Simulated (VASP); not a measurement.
# LaS (Fm-3m) in VASP: further runs

The runs below take LaS through relaxation of cell and atoms, with PBEsol.

All numbers are computed with VASP 6.6.1; they aren't measurements. Logs are shortened: lines on timing, memory, paths and dates and some standing lists are left out, and cuts for length are marked.

### 1 The cell of the first run

The structure is cubic, space group Fm-3m (No. 225). The conventional cell has a = 5.807 Å, b = 5.807 Å, c = 5.807 Å, α = 90.00°, β = 90.00°, γ = 90.00°. Within 3.8 Å of La (site symmetry m-3m) lie 6 S at 2.90 Å. Within 3.8 Å of S (site symmetry m-3m) lie 6 La at 2.90 Å.

### 2 Relaxation of cell and atoms, PBEsol, target pressure 7 GPa, at which the enthalpy is minimised

INCAR reads:

```
ALGO = Normal
EDIFF = 1E-7
EDIFFG = -0.002
ENCUT = 600
GGA = PS
IBRION = 2
ISIF = 3
ISMEAR = -1
LASPH = True
LCHARG = False
LREAL = False
LWAVE = False
NELM = 60
NSW = 100
PREC = Accurate
PSTRESS = 70.0
SIGMA = 0.1
```

KPOINTS reads:

```
k-points
0
Gamma
  14 14 14
```

POSCAR reads:

```
LaS
1.0
    0.0000000000      2.9036036247      2.9036036247
    2.9036036247      0.0000000000      2.9036036247
    2.9036036247      2.9036036247      0.0000000000
La S
1 1
Direct
    0.0000000000      0.0000000000      0.0000000000
    0.5000000000      0.5000000000      0.5000000000
```

Potentials or basis: VASP PAW PBE potentials, release 64 (La, S).

Command:

```
> cat potpaw_PBE.64/La/POTCAR potpaw_PBE.64/S/POTCAR > POTCAR
> mpirun -np 1 vasp_std > vasp.out
```

OUTCAR:

```text
EDIFF = 1E-7
   EDIFFG = -0.002
   ENCUT = 600
   GGA = PS
   IBRION = 2
   ISIF = 3
   ISMEAR = -1
   LASPH = True
   LREAL = False
   NELM = 60
   NSW = 100
   PREC = Accurate
   PSTRESS = 70.0

 ion  position               nearest neighbor table
   1  0.000  0.000  0.000-   2 2.90   2 2.90   2 2.90   2 2.90   2 2.90   2 2.90
   2  0.500  0.500  0.500-   1 2.90   1 2.90   1 2.90   1 2.90   1 2.90   1 2.90

  LATTYP: Found a face centered cubic cell.
 ALAT       =     5.8072072494

  Lattice vectors:

 A1 = (   0.0000000000,   2.9036036247,   2.9036036247)
 A2 = (   2.9036036247,   0.0000000000,   2.9036036247)
 A3 = (   2.9036036247,   2.9036036247,   0.0000000000)

Analysis of symmetry for initial positions (statically):
=====================================================================
 Subroutine PRICEL returns:
 Original cell was already a primitive cell.

 Routine SETGRP: Setting up the symmetry group for a
 face centered cubic supercell.

 Subroutine GETGRP returns: Found 48 space group operations
 (whereof 48 operations were pure point group operations)
 out of a pool of 48 trial point group operations.

The static configuration has the point symmetry O_h .

Analysis of symmetry for dynamics (positions and initial velocities):
=====================================================================
 Subroutine PRICEL returns:
 Original cell was already a primitive cell.

 Routine SETGRP: Setting up the symmetry group for a
 face centered cubic supercell.

 Subroutine GETGRP returns: Found 48 space group operations
 (whereof 48 operations were pure point group operations)
 out of a pool of 48 trial point group operations.

The dynamic configuration has the point symmetry O_h .

 Subroutine INISYM returns: Found 48 space group operations
 (whereof 48 operations are pure point group operations),
 and found     1 'primitive' translations

----------------------------------------------------------------------------------------

                                     Primitive cell

  volume of cell :      48.9601

  direct lattice vectors                    reciprocal lattice vectors
     0.000000000  2.903603625  2.903603625    -0.172199813  0.172199813  0.172199813
     2.903603625  0.000000000  2.903603625     0.172199813 -0.172199813  0.172199813
     2.903603625  2.903603625  0.000000000     0.172199813  0.172199813 -0.172199813

  length of vectors
     4.106315626  4.106315626  4.106315626     0.298258824  0.298258824  0.298258824

  position of ions in fractional coordinates (direct lattice)
     0.000000000  0.000000000  0.000000000
     0.500000000  0.500000000  0.500000000

  ion indices of the primitive-cell ions
   primitive index   ion index
                 1           1
                 2           2

----------------------------------------------------------------------------------------

 KPOINTS: k-points

Automatic generation of k-mesh.
 Grid dimensions read from file:
 generate k-points for:   14   14   14

 Generating k-lattice:

  Cartesian coordinates                     Fractional coordinates (reciprocal lattice)
    -0.012299987  0.012299987  0.012299987     0.071428571  0.000000000  0.000000000
     0.012299987 -0.012299987  0.012299987     0.000000000  0.071428571  0.000000000
     0.012299987  0.012299987 -0.012299987     0.000000000  0.000000000  0.071428571

  Length of vectors
     0.021304202  0.021304202  0.021304202

  Shift w.r.t. Gamma in fractional coordinates (k-lattice)
     0.000000000  0.000000000  0.000000000

 Subroutine IBZKPT returns following result:
 ===========================================

 Found    104 irreducible k-points:

 Following reciprocal coordinates:
            Coordinates               Weight
  0.000000  0.000000  0.000000      1.000000
  0.071429  0.000000  0.000000      8.000000
  0.142857  0.000000  0.000000      8.000000
  0.214286  0.000000  0.000000      8.000000
  0.285714  0.000000  0.000000      8.000000
  0.357143  0.000000  0.000000      8.000000
[... 16 lines left out ...]
  0.214286  0.142857  0.000000     24.000000
  0.285714  0.142857  0.000000     24.000000
 [... further k-points ...]
   k-points           NKPTS =    104   k-points in BZ     NKDIM =    104   number of bands    NBANDS=     12
   number of dos      NEDOS =    301   number of ions     NIONS =      2
   total plane-waves  NPLWV =  46656
   dimension x,y,z NGX =    36 NGY =   36 NGZ =   36
   dimension x,y,z NGXF=    72 NGYF=   72 NGZF=   72
   ions per type =               1   1
   NGX,Y,Z   is equivalent  to a cutoff of  14.57, 14.57, 14.57 a.u.
   NGXF,Y,Z  is equivalent  to a cutoff of  29.15, 29.15, 29.15 a.u.
 SYSTEM =  unknown system
   PREC   = accura    normal or accurate (medium, high low for compatibility)
   ISTART =      0    job   : 0-new  1-cont  2-samecut
   ICHARG =      2    charge: 1-file 2-atom 10-const
   ISPIN  =      1    spin polarized calculation?
   LNONCOLLINEAR =      F non collinear calculations
   LSORBIT =      F    spin-orbit coupling
   LASPH  =      T    aspherical Exc in radial PAW
   ENCUT  =  600.0 eV  44.10 Ry    6.64 a.u.   8.20  8.20  8.20*2*pi/ulx,y,z
   NELM   =     60;   NELMIN=  2; NELMDL= -5     # of ELM steps
   EDIFF  = 0.1E-06   stopping-criterion for ELM
   LREAL  =      F    real-space projection
   EDIFFG = -.2E-02   stopping-criterion for IOM
   NSW    =    100    number of steps for IOM
   IBRION =      2    ionic relax: 0-MD 1-quasi-New 2-CG
   NFREE  =      1    steps in history (QN), initial steepest desc. (CG)
   ISIF   =      3    stress and relaxation
   ISYM   =      2    0-nonsym 1-usesym 2-fastsym
   POTIM  = 0.5000    time-step for ionic-motion
   TEBEG  =    0.0;   TEEND  =   0.0 temperature during run
   PSTRESS=   70.0 pullay stress
   NELECT =      17.0000    total number of electrons
   NUPDOWN=      -1.0000    fix difference up-down
   EMIN   =  10.00;   EMAX   =-10.00  energy-range for DOS
   EFERMI =   0.00;   METHOD = LEGACY
   ISMEAR =    -1;   SIGMA  =   0.10  broadening in eV -4-tet -1-fermi 0-gaus
   EFERMI_NEDOS =   21; number of points for ismear=-14 and -15
   IALGO  =     38    algorithm
   IMIX   =      4    mixing-type and parameters
     AMIX     =   0.40;   BMIX     =  1.00
     AMIX_MAG =   1.60;   BMIX_MAG =  1.00
  volume/ion in A,a.u.               =      24.48       165.20
  Fermi-wavevector in a.u.,A,eV,Ry     =   1.150652  2.174416 18.014098  1.323999
  Thomas-Fermi vector in A             =   2.287314
   LORBIT       =      0    0 simple, 1 ext, 2 COOP (PROOUT), +10 PAW based schemes
   GGA     = PS    functional components
   LHFCALC =     F    Hartree Fock is set to
   AEXX    =    0.0000 exact exchange contribution
   IVDW    =     0    specifies the selected vdW correction
   LEPSILON=     F    determine dielectric tensor
   LRPA    =     F    only Hartree local field effects (RPA)
 conjugate gradient relaxation of ions
 non-spin polarized calculation
  energy-cutoff  :      600.00
  volume of cell :       48.96
 maximum number of plane-waves:      1660
 NGX is ok and might be reduce to    36
   NGX = 17   NGY = 17   NGZ = 17

--------------------------------------- Ionic step        1  -------------------------------------------

 number of electron      17.0000001 magnetization

 Free energy of the ion-electron system (eV)
  ---------------------------------------------------
  ext. energy  EPLUGINS =         0.00000000
  ---------------------------------------------------
  free energy    TOTEN  =       -14.21758558 eV

  energy without entropy =      -14.18150444  energy(sigma->0) =      -14.19954501

------------------------ aborting loop because EDIFF is reached ----------------------------------------

  FORCE on cell =-STRESS in cart. coord.  units (eV):
  Direction    XX          YY          ZZ          XY          YZ          ZX
  --------------------------------------------------------------------------------------
  -------------------------------------------------------------------------------------
  Total       -0.0249009     -0.0249009     -0.0249009     -0.0000000     -0.0000000      0.0000000
  in kB       -0.8148617     -0.8148617     -0.8148617     -0.0000000     -0.0000000      0.0000000
  external PRESSURE =     -70.8148617 kB  Pullay stress =      70.0000000 kB
[... 23 lines left out ...]
  enthalpy is  TOTEN    =       -12.0784936796 eV   P V=        2.1390918986

--------------------------------------- Ionic step        2  -------------------------------------------

 number of electron      17.0000000 magnetization

 E-fermi :  10.6358     XC(G=0): -11.0843

 val. band max:       10.6315467545   @ k =   0.3571   0.1429   0.0714
 cond. band min:      10.6506812505   @ k =  -0.4286   0.2857   0.0714
 fundamental gap:      0.0191344959
 Fermi energy:        10.6358130959

 k-point     1 :       0.0000    0.0000    0.0000
  band No.  band energies     occupation
      1     -21.7218      2.00000
      2      -5.1380      2.00000
      3      -5.1380      2.00000
      4      -5.1380      2.00000
      5      -3.3570      2.00000
      6       7.5198      2.00000
      7       7.5198      2.00000
      8       7.5198      2.00000
      9      10.7869      0.36165
     10      10.7869      0.36165
     11      10.7869      0.36165
     12      12.0167      0.00000
[... 532 lines left out ...]
  enthalpy is  TOTEN    =       -12.1539987903 eV   P V=        2.0010294034

--------------------------------------- Ionic step        7  -------------------------------------------

 number of electron      16.9999999 magnetization

 Free energy of the ion-electron system (eV)
  ---------------------------------------------------
  ext. energy  EPLUGINS =         0.00000000
  ---------------------------------------------------
  free energy    TOTEN  =       -14.15219192 eV

  energy without entropy =      -14.11889190  energy(sigma->0) =      -14.13554191

 E-fermi :   9.6717     XC(G=0): -10.6562

 val. band max:        9.6612239183   @ k =   0.5000   0.2143   0.0000
 cond. band min:       9.6726119764   @ k =   0.3571   0.1429   0.0714
 fundamental gap:      0.0113880581
 Fermi energy:         9.6716999668

 k-point     1 :       0.0000    0.0000    0.0000
  band No.  band energies     occupation
      1     -23.0049      2.00000
      2      -6.4851      2.00000
      3      -6.4851      2.00000
      4      -6.4851      2.00000
      5      -4.2807      2.00000
      6       6.4843      2.00000
      7       6.4843      2.00000
      8       6.4843      2.00000
      9       9.8396      0.31436
     10       9.8396      0.31436
     11       9.8396      0.31436
     12      10.9389      0.00001
[... 374 lines left out ...]
  FREE ENERGIE OF THE ION-ELECTRON SYSTEM (eV)
  ---------------------------------------------------
  free  energy   TOTEN  =       -14.1521919205 eV

  energy  without entropy=      -14.1188919029  energy(sigma->0) =      -14.13554191

  enthalpy is  TOTEN    =       -12.1540338542 eV   P V=        1.9981580663

 reached required accuracy - stopping structural energy minimisation
```

Wall time 5.6 min (1 thread of AMD EPYC 9R45 (Zen 5), shared host); peak memory 0.27 GiB.

What came out:

- Free energy: -14.1522 eV
- Relaxed volume: 22.87 Å³/atom
- Relaxed cell: a = 4.014 Å, b = 4.014 Å, c = 4.014 Å, α = 60.00°, β = 60.00°, γ = 60.00°
- Space group after relaxing (to 0.1 Å): Fm-3m (No. 225)
- Energy change on relaxing (the run minimises the enthalpy): +32.7 meV/atom
- Ionic steps: 7
- Pressure after relaxing: 7.0 GPa
- Band gap on the k mesh: zero (an odd number of electrons rules out a gap without spin polarisation)

The path:
```
step  energy change (eV)  largest force (eV/Å)  pressure (GPa)  volume (Å³)
   1              0.0000                0.0000           -0.08        48.96
   2              0.3989                0.0000           20.42        41.69
   3              0.0622                0.0000            6.81        45.81
   4              0.0650                0.0000            6.98        45.74
   5              0.0678                0.0000            7.14        45.68
   6              0.0626                0.0000            6.83        45.80
   7              0.0654                0.0000            7.00        45.73
```

Final structure:
```
CELL_PARAMETERS angstrom
0.00000 2.83838 2.83838
2.83838 0.00000 2.83838
2.83838 2.83838 0.00000
ATOMIC_POSITIONS crystal
La 0.00000 0.00000 0.00000
S 0.50000 0.50000 0.50000
```

Caveat: the cell is relaxed towards a set pressure, so the run minimises the enthalpy, not the energy; the PAW data sets were made with another functional, which shifts forces and pressure a little; spin-orbit coupling is left out, which moves the levels of the heavy elements; an odd number of electrons without spin polarisation forces a metal; a magnetic or distorted state may lie lower.

### 3 Relaxation of cell and atoms, PBEsol, target pressure 10 GPa, at which the enthalpy is minimised

INCAR reads:

```
SYSTEM = LaS
ALGO = Normal ; EDIFF = 1E-6
EDIFFG = -0.002 ; ENCUT = 600
GGA = PS ; IBRION = 2
ISIF = 3 ; ISMEAR = -1
LASPH = .True. ; LCHARG = .False.
LREAL = .False. ; LWAVE = .False.
NELM = 80 ; NSW = 100
PREC = Accurate ; PSTRESS = 100.0
SIGMA = 0.1
```

KPOINTS reads:

```
k-points
0
Gamma
  14 14 14
  0 0 0
```

POSCAR is that of step 2.

Potentials or basis: VASP PAW PBE potentials, release 64 (La, S).

Command:

```
> cat potpaw_PBE.64/La/POTCAR potpaw_PBE.64/S/POTCAR > POTCAR
> mpirun -np 1 vasp_std > vasp.out
```

Wall time 5.1 min (1 thread of AMD EPYC 9R45 (Zen 5), shared host); peak memory 0.27 GiB.

The run converged. Its results:

- Free energy: -14.0953 eV
- Relaxed volume: 22.33 Å³/atom
- Relaxed cell: a = 3.982 Å, b = 3.982 Å, c = 3.982 Å, α = 60.00°, β = 60.00°, γ = 60.00°
- Space group after relaxing (to 0.1 Å): Fm-3m (No. 225)
- Energy change on relaxing (the run minimises the enthalpy): +61.1 meV/atom
- Ionic steps: 7
- Pressure after relaxing: 10.0 GPa
- Band gap on the k mesh: zero (an odd number of electrons rules out a gap without spin polarisation)

The path:
```tsv
step	energy change (eV)	largest force (eV/Å)	pressure (GPa)	volume (Å³)
1	0.0000	0.0000	-0.09	48.96
2	0.8817	0.0000	34.46	38.83
3	0.1127	0.0000	9.53	44.82
4	0.1210	0.0000	9.94	44.68
5	0.1262	0.0000	10.18	44.60
6	0.1171	0.0000	9.73	44.74
7	0.1223	0.0000	10.00	44.66
```

Final structure:
```
La S
1.0
     0.00000    2.81593    2.81593
     2.81593    0.00000    2.81593
     2.81593    2.81593    0.00000
La S
1 1
Cartesian
  0.0000 0.0000 0.0000
  2.8159 2.8159 2.8159
```

Levels at points of the mesh, in eV from the Fermi level:
```
           k point  band 4  band 5  band 6  band 7  band 8  band 9  band 10  band 11  band 12
(0.00, 0.00, 0.00)  -16.06  -13.97   -3.17   -3.17   -3.17    0.16     0.16     0.16     1.30
(0.50, 0.00, 0.00)  -16.14  -11.80   -5.99   -4.96   -4.96    1.48     2.01     2.01     2.52
(0.50, 0.50, 0.00)  -16.48  -13.95   -3.24   -3.07   -3.07   -2.18     2.29     2.30     2.47
```

Caveat: the cell is relaxed towards a set pressure, so the run minimises the enthalpy, not the energy; the PAW data sets were made with another functional, which shifts forces and pressure a little; spin-orbit coupling is left out, which moves the levels of the heavy elements; an odd number of electrons without spin polarisation forces a metal; a magnetic or distorted state may lie lower.
